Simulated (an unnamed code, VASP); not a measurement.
# Cross-check of C (Graphite) between VASP and the unnamed code, part 2 of 2

One calculation is typed for both programs; each brings its own data sets. How far apart do they land? The structure shown comes from an earlier run, which isn't shown and may have moved the atoms alone.

VASP 6.6.1 and the unnamed code.

So far: Set-up; the unnamed code: elastic constants, PBEsol.

### Step 3. VASP: elastic constants, PBEsol

Level of this step: PBEsol; plane waves and PAW (C) (VASP).

The same cell, functional, mesh and smearing now go to VASP, with its own data sets.

Lines of VASP's logs that name or quote its potential files are left out.

The input, INCAR:

```
SYSTEM = C
PREC = Accurate
ENCUT = 600
EDIFF = 1E-08
NELM = 120
ISMEAR = 1
SIGMA = 0.25
LREAL = .FALSE.
ALGO = Normal
GGA = PS
NBANDS = 14
LORBIT = 11
LWAVE = .FALSE.
LCHARG = .FALSE.
ISIF = 3
IBRION = 6
NFREE = 2
POTIM = 0.015
NSW = 1
LASPH = .TRUE.
GGA_COMPAT = .FALSE.
KPAR = 2
```

The input, POSCAR:

```
C
1.0
    2.4588734315      0.0000000000      0.0000000000
   -1.2294367158      2.1294468564      0.0000000000
    0.0000000000      0.0000000000      7.2581882159
C
4
Direct
    0.0000000000      0.0000000000      0.2500000000
    0.0000000000      0.0000000000      0.7500000000
    0.3333333333      0.6666666667      0.2500000000
    0.6666666667      0.3333333333      0.7500000000
```

The input, KPOINTS:

```
Automatic mesh
0
Gamma
24 24 8
0 0 0
```

Potentials, in the order of the species: C (PBE family, release 64).

On the command line:

```console
$ mpirun -np 2 vasp_std
```

Numbers of over 12 decimals in the logs are rounded to 6 here.

The log of the run:

```text
[banner, memory and clock lines left out]
running    2 mpi-ranks, on    1 nodes
 distrk:  each k-point on    1 cores,    2 groups
 distr:  one band on    1 cores,    1 groups

 POSCAR found type information on POSCAR C
 POSCAR found :  1 types and       4 ions
|                                                                             |
|               ----> ADVICE to this user running VASP <----                  |
|                                                                             |
|     You enforced a specific xc type in the INCAR file but a different       |
|     [... a line on the potential file left out ...]
|     I HOPE YOU KNOW WHAT YOU ARE DOING!                                     |
|                                                                             |

 LDA part: xc-table for (Slater+PW92), standard interpolation
 POSCAR, INCAR and KPOINTS ok, starting setup
 FFT: planning ... GRIDC
 FFT: planning ... GRID_SOFT
 FFT: planning ... GRID
 WAVECAR not read
 entering main loop
       N       E                     dE             d eps       ncg     rms          rms(c)
DAV:   1     0.481076559106E+02    0.48108E+02   -0.86807E+03  8548   0.117E+03
DAV:   2    -0.371169125101E+02   -0.85225E+02   -0.77158E+02 11784   0.219E+02
DAV:   3    -0.409821076754E+02   -0.38652E+01   -0.38339E+01 10874   0.453E+01
DAV:   4    -0.410267145647E+02   -0.44607E-01   -0.44572E-01 10864   0.566E+00
DAV:   5    -0.410276592587E+02   -0.94469E-03   -0.94441E-03 11048   0.791E-01    0.905E+00
DAV:   6    -0.391794013915E+02    0.18483E+01   -0.14382E+00  9662   0.796E+00    0.524E+00
DAV:   7    -0.385834303881E+02    0.59597E+00   -0.17096E+00  9506   0.880E+00    0.135E+00
DAV:   8    -0.385900471957E+02   -0.66168E-02   -0.64631E-02  9434   0.170E+00    0.245E-01
DAV:   9    -0.385891024464E+02    0.94475E-03   -0.19793E-03 11102   0.323E-01    0.972E-02
DAV:  10    -0.385893538188E+02   -0.25137E-03   -0.68327E-04  9398   0.172E-01    0.603E-02
DAV:  11    -0.385893565569E+02   -0.27381E-05   -0.24583E-05 10624   0.372E-02    0.576E-03
DAV:  12    -0.385893582103E+02   -0.16534E-05   -0.15949E-06  9980   0.899E-03    0.474E-03
DAV:  13    -0.385893582740E+02   -0.63732E-07   -0.38207E-07 10166   0.489E-03    0.490E-04
DAV:  14    -0.385893582167E+02    0.57359E-07   -0.20250E-08 10434   0.104E-03    0.516E-04
DAV:  15    -0.385893582266E+02   -0.99590E-08   -0.12744E-09  6922   0.271E-04
   1 F= -.38589358E+02 E0= -.38589298E+02  d E =-.180818E-03
[... from here on, the cycles between the ionic steps are left out ...]
   2 F= -.38565148E+02 E0= -.38565144E+02  d E =-.118970E-04
   3 F= -.38559944E+02 E0= -.38559921E+02  d E =-.683445E-04
  13 F= -.38589326E+02 E0= -.38589269E+02  d E =-.170695E-03
  14 F= -.38583179E+02 E0= -.38583141E+02  d E =-.113741E-03
  15 F= -.38583179E+02 E0= -.38583141E+02  d E =-.113739E-03
  16 F= -.38587471E+02 E0= -.38587411E+02  d E =-.179215E-03
  17 F= -.38587471E+02 E0= -.38587411E+02  d E =-.179215E-03
  18 F= -.38583181E+02 E0= -.38583143E+02  d E =-.113441E-03
  19 F= -.38583181E+02 E0= -.38583143E+02  d E =-.113450E-03
  20 F= -.38587465E+02 E0= -.38587405E+02  d E =-.180412E-03
 Finite differences progress:
  Degree of freedom:  10/ 10
  Displacement:        1/  2
  Total:              19/ 20
 bond charge predicted
       N       E                     dE             d eps       ncg     rms          rms(c)
DAV:   1    -0.385879929831E+02   -0.52801E-03   -0.16215E+00 12572   0.980E+00    0.264E-01
DAV:   2    -0.385877142803E+02    0.27870E-03   -0.10380E-02 14588   0.888E-01    0.155E-01
DAV:   3    -0.385874579278E+02    0.25635E-03   -0.81740E-04 15764   0.274E-01    0.350E-02
DAV:   4    -0.385874645483E+02   -0.66205E-05   -0.16892E-04 14276   0.981E-02    0.133E-02
DAV:   5    -0.385874648589E+02   -0.31066E-06   -0.29890E-06 16714   0.144E-02    0.273E-03
DAV:   6    -0.385874649426E+02   -0.83687E-07   -0.25034E-07 14508   0.426E-03    0.897E-04
DAV:   7    -0.385874649678E+02   -0.25219E-07   -0.38582E-08 14684   0.160E-03    0.167E-04
DAV:   8    -0.385874649712E+02   -0.34197E-08   -0.55261E-09 11374   0.564E-04
  21 F= -.38587465E+02 E0= -.38587405E+02  d E =-.180412E-03
 Finite differences progress:
  Degree of freedom:  10/ 10
  Displacement:        2/  2
  Total:              20/ 20
```

OUTCAR, selected parts (step 3):

```text
ion  position               nearest neighbor table
   1  0.000  0.000  0.250-   3 1.42   3 1.42   3 1.42
   2  0.000  0.000  0.750-   4 1.42   4 1.42   4 1.42
   3  0.333  0.667  0.250-   1 1.42   1 1.42   1 1.42
   4  0.667  0.333  0.750-   2 1.42   2 1.42   2 1.42

  LATTYP: Found a hexagonal cell.
 ALAT       =     2.4588734315
 C/A-ratio  =     2.9518348211

 Subroutine GETGRP returns: Found 24 space group operations
 (whereof 12 operations were pure point group operations)

The static configuration has the point symmetry D_3d.
 The point group associated with its full space group is D_6h.

 Found    305 irreducible k-points:

   k-points           NKPTS =    305   k-points in BZ     NKDIM =    305   number of bands    NBANDS=     14

   dimension x,y,z NGX =    20 NGY =   20 NGZ =   60
   dimension x,y,z NGXF=    40 NGYF=   40 NGZF=  120

   ENCUT  =  600.0 eV  44.10 Ry    6.64 a.u.   4.91  4.91 14.50*2*pi/ulx,y,z

   NELECT =      16.0000    total number of electrons

 k-points in reciprocal lattice and weights: Automatic mesh
   0.00000000  0.00000000  0.00000000       0.000
   0.04166667  0.00000000  0.00000000       0.001
   0.08333333 -0.00000000  0.00000000       0.001
   0.12500000  0.00000000  0.00000000       0.001
   0.16666667 -0.00000000  0.00000000       0.001
   0.20833333  0.00000000  0.00000000       0.001
   0.25000000  0.00000000  0.00000000       0.001
   0.29166667  0.00000000  0.00000000       0.001
   0.33333333 -0.00000000  0.00000000       0.001
[...]
13      12.5434      0.00000
    ...

  Total        0.1179353      0.1179353     -0.0663220     -0.0000000      0.0000000      0.0000000
  in kB        4.9719074      4.9719074     -2.7959971     -0.0000000      0.0000000      0.0000000
  external PRESSURE =       2.3826059 kB  Pullay stress =       0.0000000 kB

  energy-cutoff  :      600.00
  volume of cell :       38.00
      direct lattice vectors                 reciprocal lattice vectors
     2.458873431  0.000000000  0.000000000     0.406690311  0.234802760  0.000000000
    -1.229436716  2.129446856  0.000000000     0.000000000  0.469605521  0.000000000
     0.000000000  0.000000000  7.258188216     0.000000000  0.000000000  0.137775430

 POSITION                                       TOTAL-FORCE (eV/Angst)
 -----------------------------------------------------------------------------------
      0.00000      0.00000      1.81455         0.000000     -0.000000     -0.250997
      0.00000      0.00000      5.44364        -0.000000      0.000000     -0.001051
     -0.00000      1.41963      1.79955        -0.000000     -0.000000      0.252437
      1.22944      0.70982      5.44364         0.000000     -0.000000     -0.000390
 -----------------------------------------------------------------------------------
    total drift:                               -0.000000     -0.000000     -0.000096

  FREE ENERGIE OF THE ION-ELECTRON SYSTEM (eV)
  ---------------------------------------------------
  free  energy   TOTEN  =       -38.5874649712 eV

  energy  without entropy=      -38.5872845596  energy(sigma->0) =      -38.58740483

  SYMMETRIZED ELASTIC MODULI (kBar)
 Direction    XX          YY          ZZ          XY          YZ          ZX
 --------------------------------------------------------------------------------
 XX       10043.5998   1606.1016    -20.8953     -0.0000      0.0000      0.0000
 YY        1606.1016  10043.5998    -20.8953     -0.0000     -0.0000      0.0000
 ZZ         -20.8953    -20.8953     70.7068      0.0000      0.0000     -0.0000
 XY          -0.0000     -0.0000      0.0000   4218.7491      0.0000      0.0000
 YZ          -0.0000     -0.0000      0.0000      0.0000      8.8605     -0.0000
 ZX           0.0000     -0.0000     -0.0000      0.0000     -0.0000      8.8606
 --------------------------------------------------------------------------------

 Eigenvectors and eigenvalues of the dynamical matrix
 ----------------------------------------------------

   1 f  =   47.307084 THz   297.239175 2PiTHz 1577.994468 cm-1   195.646291 meV
             X         Y         Z           dx          dy          dz
      0.000000  0.000000  1.814547     0.245128   -0.435799    0.000000
      0.000000  0.000000  5.443641     0.245128   -0.435799   -0.000000
     -0.000000  1.419631  1.814547    -0.245120    0.435784    0.000000
      1.229437  0.709816  5.443641    -0.245120    0.435784    0.000000

   2 f  =   47.307084 THz   297.239175 2PiTHz 1577.994468 cm-1   195.646291 meV
             X         Y         Z           dx          dy          dz
      0.000000  0.000000  1.814547    -0.435799   -0.245128   -0.000000
      0.000000  0.000000  5.443641    -0.435799   -0.245128   -0.000000
     -0.000000  1.419631  1.814547     0.435784    0.245120   -0.000000
      1.229437  0.709816  5.443641     0.435784    0.245120    0.000000

   3 f  =   47.272041 THz   297.018992 2PiTHz 1576.825552 cm-1   195.501364 meV
             X         Y         Z           dx          dy          dz
      0.000000  0.000000  1.814547    -0.245154    0.435846    0.000000
      0.000000  0.000000  5.443641     0.245154   -0.435846   -0.000000
     -0.000000  1.419631  1.814547     0.245093   -0.435738    0.000000
      1.229437  0.709816  5.443641    -0.245093    0.435738   -0.000000

   4 f  =   47.272041 THz   297.018992 2PiTHz 1576.825552 cm-1   195.501364 meV
             X         Y         Z           dx          dy          dz
      0.000000  0.000000  1.814547     0.435846    0.245154   -0.000000
      0.000000  0.000000  5.443641    -0.435846   -0.245154   -0.000000
     -0.000000  1.419631  1.814547    -0.435738   -0.245093   -0.000000
      1.229437  0.709816  5.443641     0.435738    0.245093    0.000000

   5 f  =   26.150146 THz   164.306214 2PiTHz  872.274981 cm-1   108.148266 meV
             X         Y         Z           dx          dy          dz
      0.000000  0.000000  1.814547     0.000000   -0.000000   -0.500001
      0.000000  0.000000  5.443641    -0.000000    0.000000   -0.500001
     -0.000000  1.419631  1.814547     0.000000   -0.000000    0.499999
      1.229437  0.709816  5.443641    -0.000000    0.000000    0.499999

   6 f  =   26.096640 THz   163.970026 2PiTHz  870.490219 cm-1   107.926983 meV
             X         Y         Z           dx          dy          dz
      0.000000  0.000000  1.814547     0.000000    0.000000   -0.499260
      0.000000  0.000000  5.443641    -0.000000   -0.000000    0.499260
     -0.000000  1.419631  1.814547     0.000000    0.000000    0.500739
      1.229437  0.709816  5.443641    -0.000000   -0.000000   -0.500739

   7 f  =    1.697136 THz    10.663420 2PiTHz   56.610365 cm-1     7.018788 meV
             X         Y         Z           dx          dy          dz
      0.000000  0.000000  1.814547     0.000000    0.000000   -0.500739
      0.000000  0.000000  5.443641    -0.000000   -0.000000    0.500739
     -0.000000  1.419631  1.814547     0.000000    0.000000   -0.499260
      1.229437  0.709816  5.443641    -0.000000   -0.000000    0.499260

   8 f  =    0.783072 THz     4.920189 2PiTHz   26.120485 cm-1     3.238526 meV
             X         Y         Z           dx          dy          dz
      0.000000  0.000000  1.814547    -0.247124    0.434589    0.000000
      0.000000  0.000000  5.443641     0.247124   -0.434589    0.000000
     -0.000000  1.419631  1.814547    -0.247186    0.434697    0.000000
      1.229437  0.709816  5.443641     0.247186   -0.434697    0.000000

   9 f  =    0.783072 THz     4.920189 2PiTHz   26.120485 cm-1     3.238526 meV
             X         Y         Z           dx          dy          dz
      0.000000  0.000000  1.814547     0.434589    0.247124    0.000000
      0.000000  0.000000  5.443641    -0.434589   -0.247124   -0.000000
     -0.000000  1.419631  1.814547     0.434697    0.247186    0.000000
      1.229437  0.709816  5.443641    -0.434697   -0.247186   -0.000000

  10 f/i=    0.000042 THz     0.000262 2PiTHz    0.001388 cm-1     0.000172 meV
             X         Y         Z           dx          dy          dz
      0.000000  0.000000  1.814547    -0.000000    0.000000   -0.499999
      0.000000  0.000000  5.443641    -0.000000    0.000000   -0.499999
     -0.000000  1.419631  1.814547    -0.000000    0.000000   -0.500001
      1.229437  0.709816  5.443641    -0.000000    0.000000   -0.500001

  11 f/i=    0.000801 THz     0.005032 2PiTHz    0.026716 cm-1     0.003312 meV
             X         Y         Z           dx          dy          dz
      0.000000  0.000000  1.814547    -0.214294    0.451741    0.000000
      0.000000  0.000000  5.443641    -0.214294    0.451741    0.000000
     -0.000000  1.419631  1.814547    -0.214301    0.451756    0.000000
      1.229437  0.709816  5.443641    -0.214301    0.451756    0.000000

  12 f/i=    0.000801 THz     0.005032 2PiTHz    0.026716 cm-1     0.003312 meV
             X         Y         Z           dx          dy          dz
      0.000000  0.000000  1.814547    -0.451741   -0.214294    0.000000
      0.000000  0.000000  5.443641    -0.451741   -0.214294    0.000000
     -0.000000  1.419631  1.814547    -0.451756   -0.214301    0.000000
      1.229437  0.709816  5.443641    -0.451756   -0.214301    0.000000

 ELASTIC MODULI CONTR FROM IONIC RELAXATION (kBar)
 Direction    XX          YY          ZZ          XY          YZ          ZX
 --------------------------------------------------------------------------------
 XX        -243.5248    243.5248      0.0000      0.0000      0.0000      0.0000
 YY         243.5248   -243.5248     -0.0000      0.0000     -0.0000     -0.0000
 ZZ           0.0000     -0.0000     -0.0000     -0.0000      0.0000      0.0000
 XY           0.0000      0.0000     -0.0000   -243.5248     -0.0000     -0.0000
 YZ           0.0000     -0.0000      0.0000     -0.0000     -0.0000     -0.0000
 ZX           0.0000     -0.0000      0.0000     -0.0000     -0.0000     -0.0000
 --------------------------------------------------------------------------------

 TOTAL ELASTIC MODULI (kBar)
 Direction    XX          YY          ZZ          XY          YZ          ZX
 --------------------------------------------------------------------------------
 XX        9800.0750   1849.6264    -20.8953     -0.0000      0.0000      0.0000
 YY        1849.6264   9800.0750    -20.8953     -0.0000     -0.0000      0.0000
 ZZ         -20.8953    -20.8953     70.7068      0.0000      0.0000     -0.0000
 XY          -0.0000     -0.0000      0.0000   3975.2243     -0.0000     -0.0000
 YZ          -0.0000     -0.0000      0.0000     -0.0000      8.8605     -0.0000
 ZX           0.0000     -0.0000     -0.0000      0.0000     -0.0000      8.8606
 --------------------------------------------------------------------------------

 total charge
# of ion       s       p       d       tot
------------------------------------------
    1        0.859   1.790   0.000   2.649
    2        0.859   1.790   0.000   2.649
    3        0.859   1.792   0.000   2.650
    4        0.859   1.792   0.000   2.650
--------------------------------------------------
tot          3.435   7.163   0.000  10.599
```

CONTCAR:

```
C
   1.00000000000000
     2.4588734314999998    0.0000000000000000    0.0000000000000000
    -1.2294367157999999    2.1294468564000000    0.0000000000000000
     0.0000000000000000    0.0000000000000000    7.2581882158999997
  C
     4
Direct
     0.0000000000000000    0.0000000000000000    0.2500000000000000
     0.0000000000000000    0.0000000000000000    0.7500000000000000
     0.3333333332999970    0.6666666667000031    0.2479333685550975
     0.6666666667000030    0.3333333332999970    0.7500000000000000
```

Levels, forces or a CONTCAR printed for this step are those of its last displaced cell, not of the structure at rest.

### Step 4. Comparison

Known differences besides the potentials themselves: the cutoff is 550 eV in the unnamed code and 600 eV in VASP; the unnamed code makes its cores anew for this functional, VASP keeps those of its PBE data sets; VASP takes each elastic constant from one size of strain, the unnamed code from those that its log lists. Total energies have different zeros and are not compared.

The two programs side by side:

| quantity | unnamed code | VASP | difference |
| --- | --- | --- | --- |
| C11 (GPa) | 981.0 | 980.0 | +0.10 % |
| C22 (GPa) | 981.0 | 980.0 | +0.10 % |
| C33 (GPa) | 8.3 | 7.1 | +17.82 % |
| C12 (GPa) | 186.2 | 185.0 | +0.66 % |
| C13 (GPa) | -0.9 | -2.1 | -58.38 % |
| C23 (GPa) | -0.9 | -2.1 | -58.38 % |
| C44 (GPa) | 1.6 | 0.9 | +74.76 % |
| C55 (GPa) | 1.6 | 0.9 | +74.76 % |
| C66 (GPa) | 397.4 | 397.5 | -0.02 % |

### Step 5. Outcome

```yaml
difference_in_c44_elastic_constants_pbesol: 75 %
```

The difference in C44 is 75 % (elastic constants, PBEsol), beyond the 5 % picked in this series as the mark of a large difference. How closely two codes agree says nothing of how well the functional describes the real material.

[Lines on the potential files, build, host, timing and source positions are cut from VASP's logs without a mark.]

[Logs are printed without paths, hosts, clocks, repeated set-up lines and the standing remarks that a program may print on its own settings, such as how far it seeks lower states.]

[Hosts, paths, dates, database ids (printed as entryN), source tags and the programs' standing remarks are cut or masked in the printed files.]

[VASP runs that did not converge can be left out without a line of their own.]
